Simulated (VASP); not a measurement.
# C2SeN2 (P1) in VASP: molecular dynamics with PBE+D3(BJ)

Aim: the molecular dynamics of C2SeN2 with PBE+D3(BJ).

Everything below comes from runs of VASP 6.6.1. Logs are shortened: lines on timing, memory, paths and dates and some standing lists are left out, and cuts for length are marked.

## 1. The cell of the first run

The typed cell holds 20 atoms: a = 5.812 Å, b = 5.812 Å, c = 13.311 Å, α = 90.00°, β = 90.00°, γ = 78.52°.

## 2. Molecular dynamics, PBE+D3(BJ)

INCAR

```
PREC     = Accurate       # precision mode
ENCUT    = 520            # plane-wave cutoff, eV
EDIFF    = 1E-5           # SCF threshold, eV
ISMEAR   = -1             # smearing method
SIGMA    = 0.1034         # smearing width, eV
LREAL    = Auto         
LASPH    = T              # aspherical terms in the spheres
NELM     = 100            # most SCF steps
ALGO     = Fast           # electronic algorithm
ISIF     = 2              # what is computed and relaxed
LWAVE    = F              # write WAVECAR
LCHARG   = T              # write CHGCAR
GGA      = PE             # functional
IVDW     = 12             # dispersion correction
NBANDS   = 64             # bands
IBRION   = 0              # ionic algorithm
NSW      = 40             # ionic steps
POTIM    = 2.0            # step
TEBEG    = 1200.0       
TEEND    = 1200.0       
ISYM     = 0            
NELMIN   = 4            
RANDOM_SEED= 92225 0 0    
MDALGO   = 3            
LANGEVIN_GAMMA= 20 20 20
```

KPOINTS

```
Automatic mesh
0
Gamma
  2 2 1
  0.5 0.5 0
```

POSCAR

```
C2SeN2
1.0
    4.5000719728     -3.6780265765      0.0000000000
    4.5000719728      3.6780265765      0.0000000000
    0.0000000000      0.0000000000     13.3108577061
C Se N
8 4 8
Direct
    1.0277518564      0.3366444904      0.6397325466
    0.1550737503      1.0383569360      0.3054845859
    0.7042561178      0.5670430092      0.1284738438
    0.4516365417      0.8612000676      0.8878495037
   -0.0920876052      0.7786711308      0.3877825174
    0.6583082994      0.1803926455      0.6287827185
    0.1269949677      0.5375582380      0.8964057232
    0.4604678879      0.2607574596      0.0665232584
    0.7207401717      0.4865927717      0.6416196626
    0.2296208420      0.7578010350      0.3728253571
    0.7618387491      0.2544984043      0.0995239460
    0.2136478244      0.7771048901      0.9618564281
    0.2218268312      0.2999597011      0.6588052311
    0.0551188773      0.2212674685      0.2910366593
    0.6478682025      0.7441660280      0.1671703029
    0.5711848901      0.9426696776      0.8324329277
    0.7174550810      0.8420983680      0.4170946940
    0.6365032703      0.9753713696      0.6282430060
    0.1428699535      0.3588662348      0.8596826794
    0.2625194589      0.2520151924      0.0480167821
```

Potentials or basis: VASP PAW PBE potentials, release 64 (C, Se, N).

Launch:

```bash
> cat potpaw_PBE.64/C/POTCAR potpaw_PBE.64/Se/POTCAR potpaw_PBE.64/N/POTCAR > POTCAR
> mpirun -np 1 vasp_std > vasp.out
```

OUTCAR:

```text
PREC = Accurate
   ENCUT = 520
   EDIFF = 1E-5
   ISMEAR = -1
   LREAL = Auto
   LASPH = T
   NELM = 100
   ISIF = 2
   GGA = PE
   IVDW = 12
   IBRION = 0
   NSW = 40
   POTIM = 2.0
   TEBEG = 1200.0
   ISYM = 0
   NELMIN = 4
 IVDW          = 12

 ion  position               nearest neighbor table
   1  0.028  0.337  0.640-  13 1.13   9 1.82
   2  0.155  0.038  0.305-  14 1.12  10 1.84
   3  0.704  0.567  0.128-  15 1.14  11 1.82
   4  0.452  0.861  0.888-  16 1.18  12 1.84
   5  0.908  0.779  0.388-  17 1.16  10 1.86
   6  0.658  0.180  0.629-  18 1.22   9 1.89
   7  0.127  0.538  0.896-  19 1.13  12 1.80
   8  0.460  0.261  0.067-  20 1.19  11 1.80
   9  0.721  0.487  0.642-   1 1.82   6 1.89
  10  0.230  0.758  0.373-   2 1.84   5 1.86
  11  0.762  0.254  0.100-   8 1.80   3 1.82
  12  0.214  0.777  0.962-   7 1.80   4 1.84
  13  0.222  0.300  0.659-   1 1.13
  14  0.055  0.221  0.291-   2 1.12
  15  0.648  0.744  0.167-   3 1.14
  16  0.571  0.943  0.832-   4 1.18
  17  0.717  0.842  0.417-   5 1.16
  18  0.637  0.975  0.628-   6 1.22
  19  0.143  0.359  0.860-   7 1.13
  20  0.263  0.252  0.048-   8 1.19

IMPORTANT INFORMATION: All symmetrisations will be switched off!
NOSYMM: (Re-)initialisation of all symmetry stuff for point group C_1.

----------------------------------------------------------------------------------------

                                     Primitive cell

  volume of cell :     440.6262

  direct lattice vectors                    reciprocal lattice vectors
     4.500071973 -3.678026577  0.000000000     0.111109334 -0.135942465  0.000000000
     4.500071973  3.678026577  0.000000000     0.111109334  0.135942465  0.000000000
     0.000000000  0.000000000 13.310857706     0.000000000  0.000000000  0.075126639

  length of vectors
     5.811929736  5.811929736 13.310857706     0.175572315  0.175572315  0.075126639

  position of ions in fractional coordinates (direct lattice)
     0.027751856  0.336644490  0.639732547
     0.155073750  0.038356936  0.305484586
     0.704256118  0.567043009  0.128473844
     0.451636542  0.861200068  0.887849504
     0.907912395  0.778671131  0.387782517
     0.658308299  0.180392645  0.628782718
[... 12 lines left out ...]
     0.142869954  0.358866235  0.859682679
     0.262519459  0.252015192  0.048016782

  ion indices of the primitive-cell ions
   primitive index   ion index
                 1           1
                 2           2
                 3           3
                 4           4
                 5           5
                 6           6
[... 12 lines left out ...]
                19          19
                20          20

----------------------------------------------------------------------------------------

 KPOINTS: Automatic mesh

Automatic generation of k-mesh.
 Grid dimensions read from file:
 generate k-points for:    2    2    1

 Generating k-lattice:

  Cartesian coordinates                     Fractional coordinates (reciprocal lattice)
     0.055554667 -0.067971233  0.000000000     0.500000000  0.000000000  0.000000000
     0.055554667  0.067971233  0.000000000     0.000000000  0.500000000  0.000000000
     0.000000000  0.000000000  0.075126639     0.000000000  0.000000000  1.000000000

  Length of vectors
     0.087786158  0.087786158  0.075126639

  Shift w.r.t. Gamma in fractional coordinates (k-lattice)
     0.500000000  0.500000000  0.000000000

 Subroutine IBZKPT returns following result:
 ===========================================

 Found      2 irreducible k-points:

 Following reciprocal coordinates:
            Coordinates               Weight
  0.250000  0.250000  0.000000      2.000000
 -0.250000  0.250000  0.000000      2.000000
   k-points           NKPTS =      2   k-points in BZ     NKDIM =      2   number of bands    NBANDS=     64
   number of dos      NEDOS =    301   number of ions     NIONS =     20
   total plane-waves  NPLWV = 230400
   dimension x,y,z NGX =    48 NGY =   48 NGZ =  100
   dimension x,y,z NGXF=    96 NGYF=   96 NGZF=  200
   ions per type =               8   4   8
   NGX,Y,Z   is equivalent  to a cutoff of  13.73, 13.73, 12.49 a.u.
   NGXF,Y,Z  is equivalent  to a cutoff of  27.46, 27.46, 24.98 a.u.
 SYSTEM =  unknown system
   PREC   = accura    normal or accurate (medium, high low for compatibility)
   ISTART =      0    job   : 0-new  1-cont  2-samecut
   ICHARG =      2    charge: 1-file 2-atom 10-const
   ISPIN  =      1    spin polarized calculation?
   LNONCOLLINEAR =      F non collinear calculations
   LSORBIT =      F    spin-orbit coupling
   LASPH  =      T    aspherical Exc in radial PAW
   ENCUT  =  520.0 eV  38.22 Ry    6.18 a.u.  10.81 10.81 24.75*2*pi/ulx,y,z
   NELM   =    100;   NELMIN=  4; NELMDL= -5     # of ELM steps
   EDIFF  = 0.1E-04   stopping-criterion for ELM
   LREAL  =      T    real-space projection
   EDIFFG = 0.1E-03   stopping-criterion for IOM
   NSW    =     40    number of steps for IOM
   IBRION =      0    ionic relax: 0-MD 1-quasi-New 2-CG
   NFREE  =      0    steps in history (QN), initial steepest desc. (CG)
   ISIF   =      2    stress and relaxation
   ISYM   =      0    0-nonsym 1-usesym 2-fastsym
   POTIM  = 2.0000    time-step for ionic-motion
   TEBEG  = 1200.0;   TEEND  =1200.0 temperature during run
   PSTRESS=    0.0 pullay stress
   NELECT =      96.0000    total number of electrons
   NUPDOWN=      -1.0000    fix difference up-down
   EMIN   =  10.00;   EMAX   =-10.00  energy-range for DOS
   EFERMI =   0.00;   METHOD = LEGACY
   ISMEAR =    -1;   SIGMA  =   0.10  broadening in eV -4-tet -1-fermi 0-gaus
   EFERMI_NEDOS =   21; number of points for ismear=-14 and -15
   IALGO  =     68    algorithm
   IMIX   =      4    mixing-type and parameters
     AMIX     =   0.40;   BMIX     =  1.00
     AMIX_MAG =   1.60;   BMIX_MAG =  1.00
  volume/ion in A,a.u.               =      22.03       148.67
  Fermi-wavevector in a.u.,A,eV,Ry     =   0.985088  1.861547 13.203077  0.970399
  Thomas-Fermi vector in A             =   2.116369
   LORBIT       =      0    0 simple, 1 ext, 2 COOP (PROOUT), +10 PAW based schemes
   GGA     = PE    functional components
   LHFCALC =     F    Hartree Fock is set to
   AEXX    =    0.0000 exact exchange contribution
   IVDW    =    12    specifies the selected vdW correction
   LEPSILON=     F    determine dielectric tensor
   LRPA    =     F    only Hartree local field effects (RPA)
 molecular dynamics for ions
 non-spin polarized calculation
 RMM-DIIS sequential band-by-band and
  energy-cutoff  :      520.00
  volume of cell :      440.63
 maximum number of plane-waves:     11869
 NGX is ok and might be reduce to    48
   NGX = 21   NGY = 21   NGZ = 49

--------------------------------------- Ionic step        1  -------------------------------------------

 number of electron      96.0000005 magnetization

 Free energy of the ion-electron system (eV)
  ---------------------------------------------------
  ext. energy  EPLUGINS =         0.00000000
  ---------------------------------------------------
  free energy    TOTEN  =      -137.22848386 eV

  energy without entropy =     -137.22847540  energy(sigma->0) =     -137.22847963

------------------------ aborting loop because EDIFF is reached ----------------------------------------

 Edisp (eV)   -2.13384

 E8    (eV) :    -0.6687

  FORCE on cell =-STRESS in cart. coord.  units (eV):
  Direction    XX          YY          ZZ          XY          YZ          ZX
  --------------------------------------------------------------------------------------
  -------------------------------------------------------------------------------------
  Total       5.39346    18.43951     7.16608     0.46652     1.10038     3.03677
  in kB      19.61135    67.04858    26.05683     1.69632     4.00113    11.04212
  external pressure =       37.57 kB  Pullay stress =        0.00 kB
[... 177 lines left out ...]
  ENERGY OF THE ELECTRON-ION-THERMOSTAT SYSTEM (eV)
  ---------------------------------------------------
% ion-electron   TOTEN  =      -138.518179  see above
  kinetic energy EKIN   =         2.751690
  kin. lattice  EKIN_LAT=         0.000000  (temperature 1064.39 K)
  nose potential ES     =         0.000000
  nose kinetic   EPS    =         0.000000
  ---------------------------------------------------
  total energy   ETOTAL =      -135.766489 eV

[... ionic steps 4 to 37 ...]

--------------------------------------- Ionic step       38  -------------------------------------------

 number of electron      95.9999999 magnetization

------------------------ aborting loop because EDIFF is reached ----------------------------------------

 Edisp (eV)   -2.13808

 E8    (eV) :    -0.6723
[... 117 lines left out ...]
  ENERGY OF THE ELECTRON-ION-THERMOSTAT SYSTEM (eV)
  ---------------------------------------------------
% ion-electron   TOTEN  =      -138.967666  see above
  kinetic energy EKIN   =         2.687216
  kin. lattice  EKIN_LAT=         0.000000  (temperature 1039.46 K)
  nose potential ES     =         0.000000
  nose kinetic   EPS    =         0.000000
  ---------------------------------------------------
  total energy   ETOTAL =      -136.280449 eV

--------------------------------------- Ionic step       40  -------------------------------------------

 number of electron      95.9999998 magnetization

 Free energy of the ion-electron system (eV)
  ---------------------------------------------------
  ext. energy  EPLUGINS =         0.00000000
  ---------------------------------------------------
  free energy    TOTEN  =      -137.02833043 eV

  energy without entropy =     -137.02812731  energy(sigma->0) =     -137.02822887

 E-fermi :  -0.6644     XC(G=0):  -7.0924

 val. band max:       -1.6863366562   @ k =   0.2500   0.2500   0.0000
 cond. band min:       0.3579454674   @ k =   0.2500   0.2500   0.0000
 fundamental gap:      2.0442821236
 Fermi energy:        -0.6644011569

 k-point     1 :       0.2500    0.2500    0.0000
  band No.  band energies     occupation
      1     -19.4136      2.00000
      2     -19.0186      2.00000
      3     -18.7728      2.00000
      4     -18.4513      2.00000
      5     -18.3870      2.00000
      6     -18.2091      2.00000
[... 52 lines left out ...]
     59       3.1032      0.00000
     60       3.1765      0.00000

 k-point     2 :      -0.2500    0.2500    0.0000
  band No.  band energies     occupation
      1     -19.4123      2.00000
      2     -19.0188      2.00000
      3     -18.7689      2.00000
      4     -18.4564      2.00000
      5     -18.3874      2.00000
      6     -18.2052      2.00000
[... 52 lines left out ...]
     59       3.0954      0.00000
     60       3.2729      0.00000
 [bands above 60 left out]

------------------------ aborting loop because EDIFF is reached ----------------------------------------

 Edisp (eV)   -2.14029

 E8    (eV) :    -0.6734

  FORCE on cell =-STRESS in cart. coord.  units (eV):
  Direction    XX          YY          ZZ          XY          YZ          ZX
  --------------------------------------------------------------------------------------
  -------------------------------------------------------------------------------------
  Total     -10.74130    -2.78045    -0.58740    -2.25231    -2.45482    -5.39416
  in kB     -39.05684   -10.11008    -2.13587    -8.18972    -8.92605   -19.61391
  external pressure =      -17.10 kB  Pullay stress =        0.00 kB
[... 41 lines left out ...]
  ENERGY OF THE ELECTRON-ION-THERMOSTAT SYSTEM (eV)
  ---------------------------------------------------
% ion-electron   TOTEN  =      -139.168625  see above
  kinetic energy EKIN   =         2.941045
  kin. lattice  EKIN_LAT=         0.000000  (temperature 1137.64 K)
  nose potential ES     =         0.000000
  nose kinetic   EPS    =         0.000000
  ---------------------------------------------------
  total energy   ETOTAL =      -136.227580 eV
```

Wall time 64 min (1 thread of Oxide Virtual Turin-like, shared host); peak memory 0.64 GiB.

What came out:

- Dispersion energy per atom: -0.107 eV

Caveat: the k points lie up to 0.55 Å⁻¹ apart.
